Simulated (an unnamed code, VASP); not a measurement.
# SnS2 (Berndtite-2T) in two plane-wave programs

Wanted: the spread between two codes on one cell, functional and k mesh. The structure shown comes from an earlier run, which isn't shown and may have moved the atoms alone.

Main program and level: unnamed code; plane waves, with VASP 6.6.1 beside it; PBEsol.

### 1. Set-up

It takes space group P-3m1 (No. 164, trigonal). The conventional cell has a = 3.651 Å, b = 3.651 Å, c = 6.062 Å, α = 90.00°, β = 90.00°, γ = 120.00°. Nearest to Sn lie 6 S at 2.57 Å. Nearest to S lie 3 Sn at 2.57 Å. Farther neighbours and most contacts between anions are not listed.

Structure file:

```cif
data_structure
_symmetry_space_group_name_H-M 'P 1'
_symmetry_Int_Tables_number 1
_cell_length_a 3.6510
_cell_length_b 3.6510
_cell_length_c 6.0616
_cell_angle_alpha 90.000
_cell_angle_beta 90.000
_cell_angle_gamma 120.000
_cell_volume 69.98
loop_
_atom_site_label
_atom_site_type_symbol
_atom_site_fract_x
_atom_site_fract_y
_atom_site_fract_z
_atom_site_occupancy
Sn1 Sn 0.00000 0.00000 0.00000 1
S2 S 0.33333 0.66667 0.24316 1
S3 S 0.66667 0.33333 0.75684 1
```

### 2. The unnamed code: elastic constants, PBEsol

The unnamed code runs on its default PAW (the set named soft_2) files.

Elastic constants are differences of stresses under small strains, so they test the stress and the mesh.

input.yaml

```yaml
crystal:
  lattice:
    - [3.6510442244, 0.0, 0.0]
    - [-1.8255221122, 3.1618970486, 0.0]
    - [0.0, 0.0, 6.0616123945]
  atoms:
    - { symbol: Sn, position: [0.0, 0.0, 0.0] }
    - { symbol: S, position: [0.3333333333, 0.6666666667, 0.2431585158] }
    - { symbol: S, position: [0.6666666667, 0.3333333333, 0.7568414842] }
kpoints:
  mp_grid: { grid: [12, 12, 6] }
hamiltonian:
  xc: pbesol
scf:
  occupations: { method: gaussian, width: 0.02 }
output:
  forces: true
  stress: true
  eigenvalues: true
elastic:
  mode: relaxed_ion
  stencil: two_point
```

Launch:

```
> dft run input.yaml --threads 4 --pin off --max-ram 8192MiB --backend cpu --events-out ev --progress --plain --runs-dir out
```

Numbers of over 12 decimals in the logs are rounded to 6 here.

Output:

```text
Engine: dft, aarch64-unknown-linux-gnu
Pseudopotentials: kind: paw
Pseudopotential: Sn, paw, valence charge 14, recommended cutoff 420 eV (normal), Sn.paw
Pseudopotential: S, paw, valence charge 6, recommended cutoff 420 eV (normal), S.paw
Functional definition: PBEsol
  exchange = pbesol_x
  correlation = pbesol_c
Crystal: 3 atoms, lattice volume = 69.977 Å³
Basis set: ecut = 420 eV, 1341 PW (Γ), exchange–correlation on 50×50×90 points (8 copies of the dense FFT grid, shifted against one another)
Bands: 17, of which v1, the nominal top of the filled ones, is band 13 counted from 1 (12 counted from 0)
Symmetry: 12 space group operations
Space group: P-3m1 (ITA 164), of the structure as read, at distance tolerance 4.1e-5 Å
k-points: 100 of 864
Non-local potential: Sn, projectors of the file, l = 0: 2, l = 1: 2, l = 2: 2, l = 3: 2
Non-local potential: S, projectors of the file, l = 0: 2, l = 1: 2, l = 2: 2
PAW form: soft (Blöchl's): semilocal exchange-correlation on the pseudo side does not see the compensation charge
PAW frozen core: Sn, regenerated for the run's functional, and the local potential with it (the file was generated under x = pbe(κ = 0.804, μ = 0.219515), c = pbe(β = 0.066725))
PAW frozen core: S, regenerated for the run's functional, and the local potential with it (the file was generated under x = pbe(κ = 0.804, μ = 0.219515), c = pbe(β = 0.066725))
PAW one-centre angular grid: Sn, 590 points (default); XC on 64 Gauss nodes
PAW one-centre angular grid: S, 110 points (default); XC on 64 Gauss nodes
Initial density: superposition of atomic densities (neutral atoms: chi_scale 0, normalization atom), corrected by the library's trained network
Initial wavefunctions: pseudopotential atomic-orbital guess
Functional: x = pbesol(κ = 0.804, μ = 0.123457), c = pbesol(β = 0.046)
SCF iter   1: F=—  HF=-7720.841292 eV  |F-HF|=—  |Δ(HF+E_count)|=         —  Δρ=4.72e-3  dr2=2.45e-2  ethr=1.77e-3  ⟨swp⟩=6.4  Hψ=10164  notcnv=0
preconditioner: auto → Resta (q_TF=auto, 2.313 Å⁻¹)  ε∞=3.0  [insulator: Δε(μ)=1.392 eV  Ē_g=15.958 eV  σ=0.020 eV  W_gap=1.00  n_scr=22 (ndim 8)  ℏωp=22.6 eV  f_vac=0.032  D(μ)=0.00/eV (n_scr^D=0)  ε∞_Penn≈3.0]
SCF iter   2: F=—  HF=-7720.833554 eV  |F-HF|=—  |Δ(HF+E_count)|=   7.74e-3  Δρ=1.76e-3  dr2=2.42e-3  ethr=9.44e-5  ⟨swp⟩=2.7  Hψ=3401  notcnv=0
SCF iter   3: F=—  HF=-7720.833021 eV  |F-HF|=—  |Δ(HF+E_count)|=   5.32e-4  Δρ=4.76e-4  dr2=1.40e-4  ethr=9.31e-6  ⟨swp⟩=2.0  Hψ=3404  notcnv=0
SCF iter   4: F=—  HF=-7720.833052 eV  |F-HF|=—  |Δ(HF+E_count)|=   3.09e-5  Δρ=1.82e-4  dr2=2.29e-5  ethr=5.38e-7  ⟨swp⟩=2.0  Hψ=2892  notcnv=0
SCF iter   5: F=—  HF=-7720.833087 eV  |F-HF|=—  |Δ(HF+E_count)|=   3.53e-5  Δρ=2.72e-5  dr2=5.43e-7  ethr=8.79e-8  ⟨swp⟩=2.0  Hψ=2204  notcnv=0
SCF iter   6: F=—  HF=-7720.833087 eV  |F-HF|=—  |Δ(HF+E_count)|=   4.86e-7  Δρ=5.77e-6  dr2=2.63e-8  ethr=2.09e-9  ⟨swp⟩=2.0  Hψ=2780  notcnv=0
SCF iter   7: F=—  HF=-7720.833087 eV  |F-HF|=—  |Δ(HF+E_count)|=   8.29e-8  Δρ=1.04e-6  dr2=1.17e-9  ethr=1.01e-10  ⟨swp⟩=2.0  Hψ=2444  notcnv=0
SCF iter   8: F=—  HF=-7720.833087 eV  |F-HF|=—  |Δ(HF+E_count)|=   3.43e-9  Δρ=2.58e-7  dr2=4.49e-11  ethr=4.48e-12  ⟨swp⟩=2.0  Hψ=2814  notcnv=0
SCF iter   9: F=—  HF=-7720.833087 eV  |F-HF|=—  |Δ(HF+E_count)|=  6.09e-11  Δρ=4.73e-8  dr2=2.05e-12  ethr=1.73e-13 (applied; sched 1.00e-12)  ⟨swp⟩=2.0  Hψ=2817  notcnv=0
SCF iter  10: F=—  HF=-7720.833087 eV  |F-HF|=—  |Δ(HF+E_count)|=    0.00e0  Δρ=1.45e-8  dr2=1.99e-13  ethr=7.89e-15 (applied; sched 1.00e-12)  ⟨swp⟩=2.0  Hψ=2942  notcnv=0
SCF iter  11: F=-7720.833087 eV  HF=-7720.833087 eV  |F-HF|=1.82e-12  |Δ(HF+E_count)|=  9.09e-13  Δρ=3.65e-9  dr2=1.58e-14  ethr=1.00e-12  ⟨swp⟩=4.9  Hψ=5642  notcnv=0
SCF 1 converged in 11 iterations: F = -7720.833087 eV  dr2 = 1.58e-14
  greatest PAW one-centre occupation: 0.994 electrons in one spin orbital (limit 2), on the Sn atom at site 0 (counted from 0), in its partial waves of l = 2
Crystal: 3 atoms, lattice volume = 69.837 Å³
Symmetry: 4 space group operations
k-points: 242 of 864
Initial density: handed on by an earlier stage of this run
Initial wavefunctions: pseudopotential atomic-orbital guess (no wavefunctions were taken with the density)
iter 1 solved again at ethr=6.31e-6 eV; its pass at ethr=3.10e-3 eV (dr2=1.64e-3 eV) is discarded
SCF iter   1: F=—  HF=-7720.834063 eV  |F-HF|=—  |Δ(HF+E_count)|=         —  Δρ=2.15e-3  dr2=2.10e-3  ethr=6.31e-6  ⟨swp⟩=2.2  Hψ=33522  notcnv=0
preconditioner: auto → Resta (q_TF=auto, 2.314 Å⁻¹)  ε∞=3.0  [insulator: Δε(μ)=1.426 eV  Ē_g=15.955 eV  σ=0.020 eV  W_gap=1.00  n_scr=22 (ndim 8)  ℏωp=22.7 eV  f_vac=0.029  D(μ)=0.00/eV (n_scr^D=0)  ε∞_Penn≈3.0]
SCF iter   2: F=—  HF=-7720.833142 eV  |F-HF|=—  |Δ(HF+E_count)|=   9.21e-4  Δρ=8.97e-4  dr2=3.69e-4  ethr=6.31e-6  ⟨swp⟩=2.0  Hψ=7986  notcnv=0
[...]
SCF iter   8: F=—  HF=-7720.833049 eV  |F-HF|=—  |Δ(HF+E_count)|=  5.46e-12  Δρ=4.85e-8  dr2=1.43e-12  ethr=1.61e-13 (applied; sched 1.00e-12)  ⟨swp⟩=2.0  Hψ=5333  notcnv=0
SCF iter   9: F=-7720.833049 eV  HF=-7720.833049 eV  |F-HF|=2.73e-12  |Δ(HF+E_count)|=  4.55e-12  Δρ=7.86e-9  dr2=3.42e-14  ethr=1.00e-12  ⟨swp⟩=5.0  Hψ=15074  notcnv=0
SCF 27 converged in 9 iterations: F = -7720.833049 eV  dr2 = 3.42e-14
relax step   1: F+E_penalty+E_count = -7720.83304917 eV  Δ(F+E_penalty+E_count) = +0.000e0 eV  max|allowed force component| = 1.255e-2 eV/Å  Δτ_max = 0.0000 Å  (9 SCF iters, accepted)
[...]
relax step   2: F+E_penalty+E_count = -7720.83308252 eV  Δ(F+E_penalty+E_count) = -3.335e-5 eV  max|allowed force component| = 1.379e-4 eV/Å  Δτ_max = 0.0027 Å  (8 SCF iters, accepted)
[...]
relax step   3: F+E_penalty+E_count = -7720.83308252 eV  Δ(F+E_penalty+E_count) = -1.763e-9 eV  max|allowed force component| = 2.525e-7 eV/Å  Δτ_max = 0.0000 Å  (6 SCF iters, accepted)
iter 1 solved again at ethr=1.00e-12 eV; its pass at ethr=3.10e-3 eV (dr2=4.51e-11 eV) is discarded
SCF iter   1: F=—  HF=-7720.833064 eV  |F-HF|=—  |Δ(HF+E_count)|=         —  Δρ=4.37e-7  dr2=4.58e-11  ethr=1.00e-12  ⟨swp⟩=2.0  Hψ=24268  notcnv=0
SCF iter   2: F=—  HF=-7720.833083 eV  |F-HF|=—  |Δ(HF+E_count)|=   1.90e-5  Δρ=2.22e-7  dr2=2.17e-11  ethr=1.76e-13 (applied; sched 1.00e-12)  ⟨swp⟩=3.0  Hψ=9194  notcnv=0
SCF iter   3: F=—  HF=-7720.833083 eV  |F-HF|=—  |Δ(HF+E_count)|=  9.09e-13  Δρ=1.45e-7  dr2=6.45e-12  ethr=8.36e-14 (applied; sched 1.00e-12)  ⟨swp⟩=1.0  Hψ=4114  notcnv=0
SCF iter   4: F=—  HF=-7720.833083 eV  |F-HF|=—  |Δ(HF+E_count)|=  1.82e-12  Δρ=9.50e-8  dr2=2.26e-12  ethr=2.48e-14 (applied; sched 1.00e-12)  ⟨swp⟩=1.0  Hψ=4114  notcnv=0
SCF iter   5: F=—  HF=-7720.833083 eV  |F-HF|=—  |Δ(HF+E_count)|=  9.09e-13  Δρ=6.83e-8  dr2=1.10e-12  ethr=8.69e-15 (applied; sched 1.00e-12)  ⟨swp⟩=1.0  Hψ=4114  notcnv=0
SCF iter   6: F=—  HF=-7720.833083 eV  |F-HF|=—  |Δ(HF+E_count)|=    0.00e0  Δρ=4.86e-8  dr2=5.71e-13  ethr=4.22e-15 (applied; sched 1.00e-12)  ⟨swp⟩=1.0  Hψ=4114  notcnv=0
SCF iter   7: F=—  HF=-7720.833083 eV  |F-HF|=—  |Δ(HF+E_count)|=  9.09e-13  Δρ=3.03e-8  dr2=2.19e-13  ethr=2.20e-15 (applied; sched 1.00e-12)  ⟨swp⟩=1.0  Hψ=4114  notcnv=0
SCF iter   8: F=-7720.833083 eV  HF=-7720.833083 eV  |F-HF|=2.73e-12  |Δ(HF+E_count)|=  2.73e-12  Δρ=1.55e-8  dr2=5.81e-14  ethr=1.00e-12  ⟨swp⟩=4.0  Hψ=11489  notcnv=0
SCF 30 converged in 8 iterations: F = -7720.833083 eV  dr2 = 5.81e-14
SCF converged after 11 iterations
Free energy (F): -7720.833087 eV
Harris-Foulkes:  -7720.833087 eV  (|F-HF|=1.82e-12)
Internal energy: -7720.833087 eV  (E = F + TS)
E sigma→0 (E₀):  -7720.833087 eV
Fermi energy:    6.657831 eV
--- Per-component energies (eV) ---
  E_band       = -130.415437
  E_kinetic    = 400.453813
  E_local      = -1679.388665  (includes V_loc(G=0)·N_el)
  E_nonlocal   = 29.116735
  E_hartree    = 881.444626
  E_xc         = -569.338850
  E_vxc        = -269.352970  (∫ρ·V_xc dr)
  E_paw        = -5239.551118  (= ΣΔE_a)
  E_vpaw       = -374.133607  (= ΣTr[D̂ρ^β])
  E_aug_tail   = 0.000003  (compensation charges beyond the density's cutoff)
  E_ewald      = -1543.978368
  E_core_change = 0.408738  (= ΣΔE_core)
  E_smearing   = -0.000000  (= −TS)
  E_closure    = 0.000000  (closes the sum)
  Σ components = -7720.833087   (vs F -7720.833087, Δ=0.00e0)
--- Forces (eV/Å), atoms counted from 1 ---
  atom   1  Sn    -0.00000000     0.00000000     0.00000000
  atom   2  S      0.00000000    -0.00000000     0.00002903
  atom   3  S      0.00000000     0.00000000    -0.00002903
  max |Σ_I F_I| component: 3.70e-17 eV/Å
--- Stress (GPa, compression-positive) ---
        0.003912       0.000000       0.000000
        0.000000       0.003912      -0.000000
        0.000000      -0.000000       0.015457
  P = ⅓ Tr σ = 0.0078 GPa (0.078 kbar)
--- Band table (eV; the first three rows and the last of 100) ---
  k-point 0: bands = [... 9 lower, 5.4116, 5.7267, 5.7267, 5.9007, 7.8960, 9.5846, 11.3664, 11.3664]
  k-point 1: bands = [... 9 lower, 5.3934, 5.4222, 5.7540, 5.7540, 8.2563, 9.6001, 11.3168, 11.3168]
  k-point 2: bands = [... 9 lower, 5.3634, 5.3634, 5.8021, 5.8021, 8.7651, 9.6276, 11.2210, 11.2210]
  k-point 99: bands = [... 9 lower, 2.0235, 2.4996, 5.6053, 5.6053, 8.9546, 11.3431, 11.3431, 13.0870]
--- Elastic constants: 3 strain directions × 2 members + reference (group order 12) ---
  dense FFT box of the reference and of every strained cell: 25×25×45
  strains applied: 11, 33, 23; error gains: componentwise 1.00 (the most a stress slope's error grows in a printed constant), spectral 1.41 (1 for all six strains in a standard setting)
  C = ∂σ_k/∂η_j (tension-positive GPa; Voigt order 11 22 33 23 13 12):
       121.806     30.869      6.085     -0.223     -0.000      0.000
        30.869    121.806      6.085      0.223     -0.000      0.000
         6.095      6.095     11.486     -0.000     -0.000      0.000
        -0.224      0.224      0.000      5.391      0.000     -0.000
         0.000     -0.000      0.000      0.000      5.391     -0.224
         0.000     -0.000      0.000     -0.000     -0.223     45.468
  reference stress σ⁰ (GPa):     -0.004     -0.004     -0.015      0.000     -0.000     -0.000
  C* (energy form; C + prestress term) asymmetry max|C*_kj − C*_jk| = 1.433e-3 GPa — a small one proves nothing (zero by symmetry where the batch's group is 432, −43m or m−3m); a large one is finite-difference/SCF noise where every solve meets its electron count
  moduli (Voigt/Reuss/Hill, GPa): K = 37.91/11.10/24.51   G = 25.39/9.08/17.23   E = 41.88   ν = 0.215
  mechanically stable: yes (min eigenvalue of sym C = 5.39 GPa)
  strain η (Voigt 11):  stress-route row diagonal C_11 = 121.81 GPa, energy-path curvature d²(F+E_count+ΔE)/dδ²/Ω₀ = 121.81 GPa
         δ    σ_11 (GPa)             F (eV)   n_scf  n_hpsi   n_pw
    -2.000e-3      -0.2493       -7720.8329799       7   66535   1398   relax 5 steps, max|allowed force component| 3.05e-6 eV/Å
     2.000e-3       0.2379       -7720.8329823       8   69999   1398   relax 3 steps, max|allowed force component| 1.30e-7 eV/Å
  strain η (Voigt 33):  stress-route row diagonal C_33 = 11.49 GPa, energy-path curvature d²(F+E_count+ΔE)/dδ²/Ω₀ = 11.51 GPa
         δ    σ_33 (GPa)             F (eV)   n_scf  n_hpsi   n_pw
    -2.000e-3      -0.0388       -7720.8330668       7   27496   1398   relax 4 steps, max|allowed force component| 1.44e-7 eV/Å
     2.000e-3       0.0072       -7720.8330889       7   27524   1398   relax 3 steps, max|allowed force component| 1.38e-7 eV/Å
  strain η (Voigt 23):  stress-route row diagonal C_44 = 5.39 GPa, energy-path curvature d²(F+E_count+ΔE)/dδ²/Ω₀ = 5.40 GPa
         δ    σ_23 (GPa)             F (eV)   n_scf  n_hpsi   n_pw
    -2.000e-3      -0.0109       -7720.8330827       8   70151   1398   relax 5 steps, max|allowed force component| 9.25e-7 eV/Å
     2.000e-3       0.0107       -7720.8330825       8   70173   1398   relax 3 steps, max|allowed force component| 2.52e-7 eV/Å
```

Run time: 73 s. Hardware: 4 threads of Arm Neoverse V2, shared host; peak memory 0.58 GiB.

Reading the cycles: dr2 is the Hartree energy of the density residual (eV), the measure of convergence; HF is the Harris–Foulkes estimate of the energy, which meets the free energy F at convergence.

[end of part 1 of 2]

[Lines on the potential files, build, host, timing and source positions are cut from VASP's logs without a mark.]

[Logs are printed without paths, hosts, clocks, repeated set-up lines and the standing remarks that a program may print on its own settings, such as how far it seeks lower states.]

[Hosts, paths, dates, database ids (printed as entryN), source tags and the programs' standing remarks are cut or masked in the printed files.]

[VASP runs that did not converge can be left out without a line of their own.]
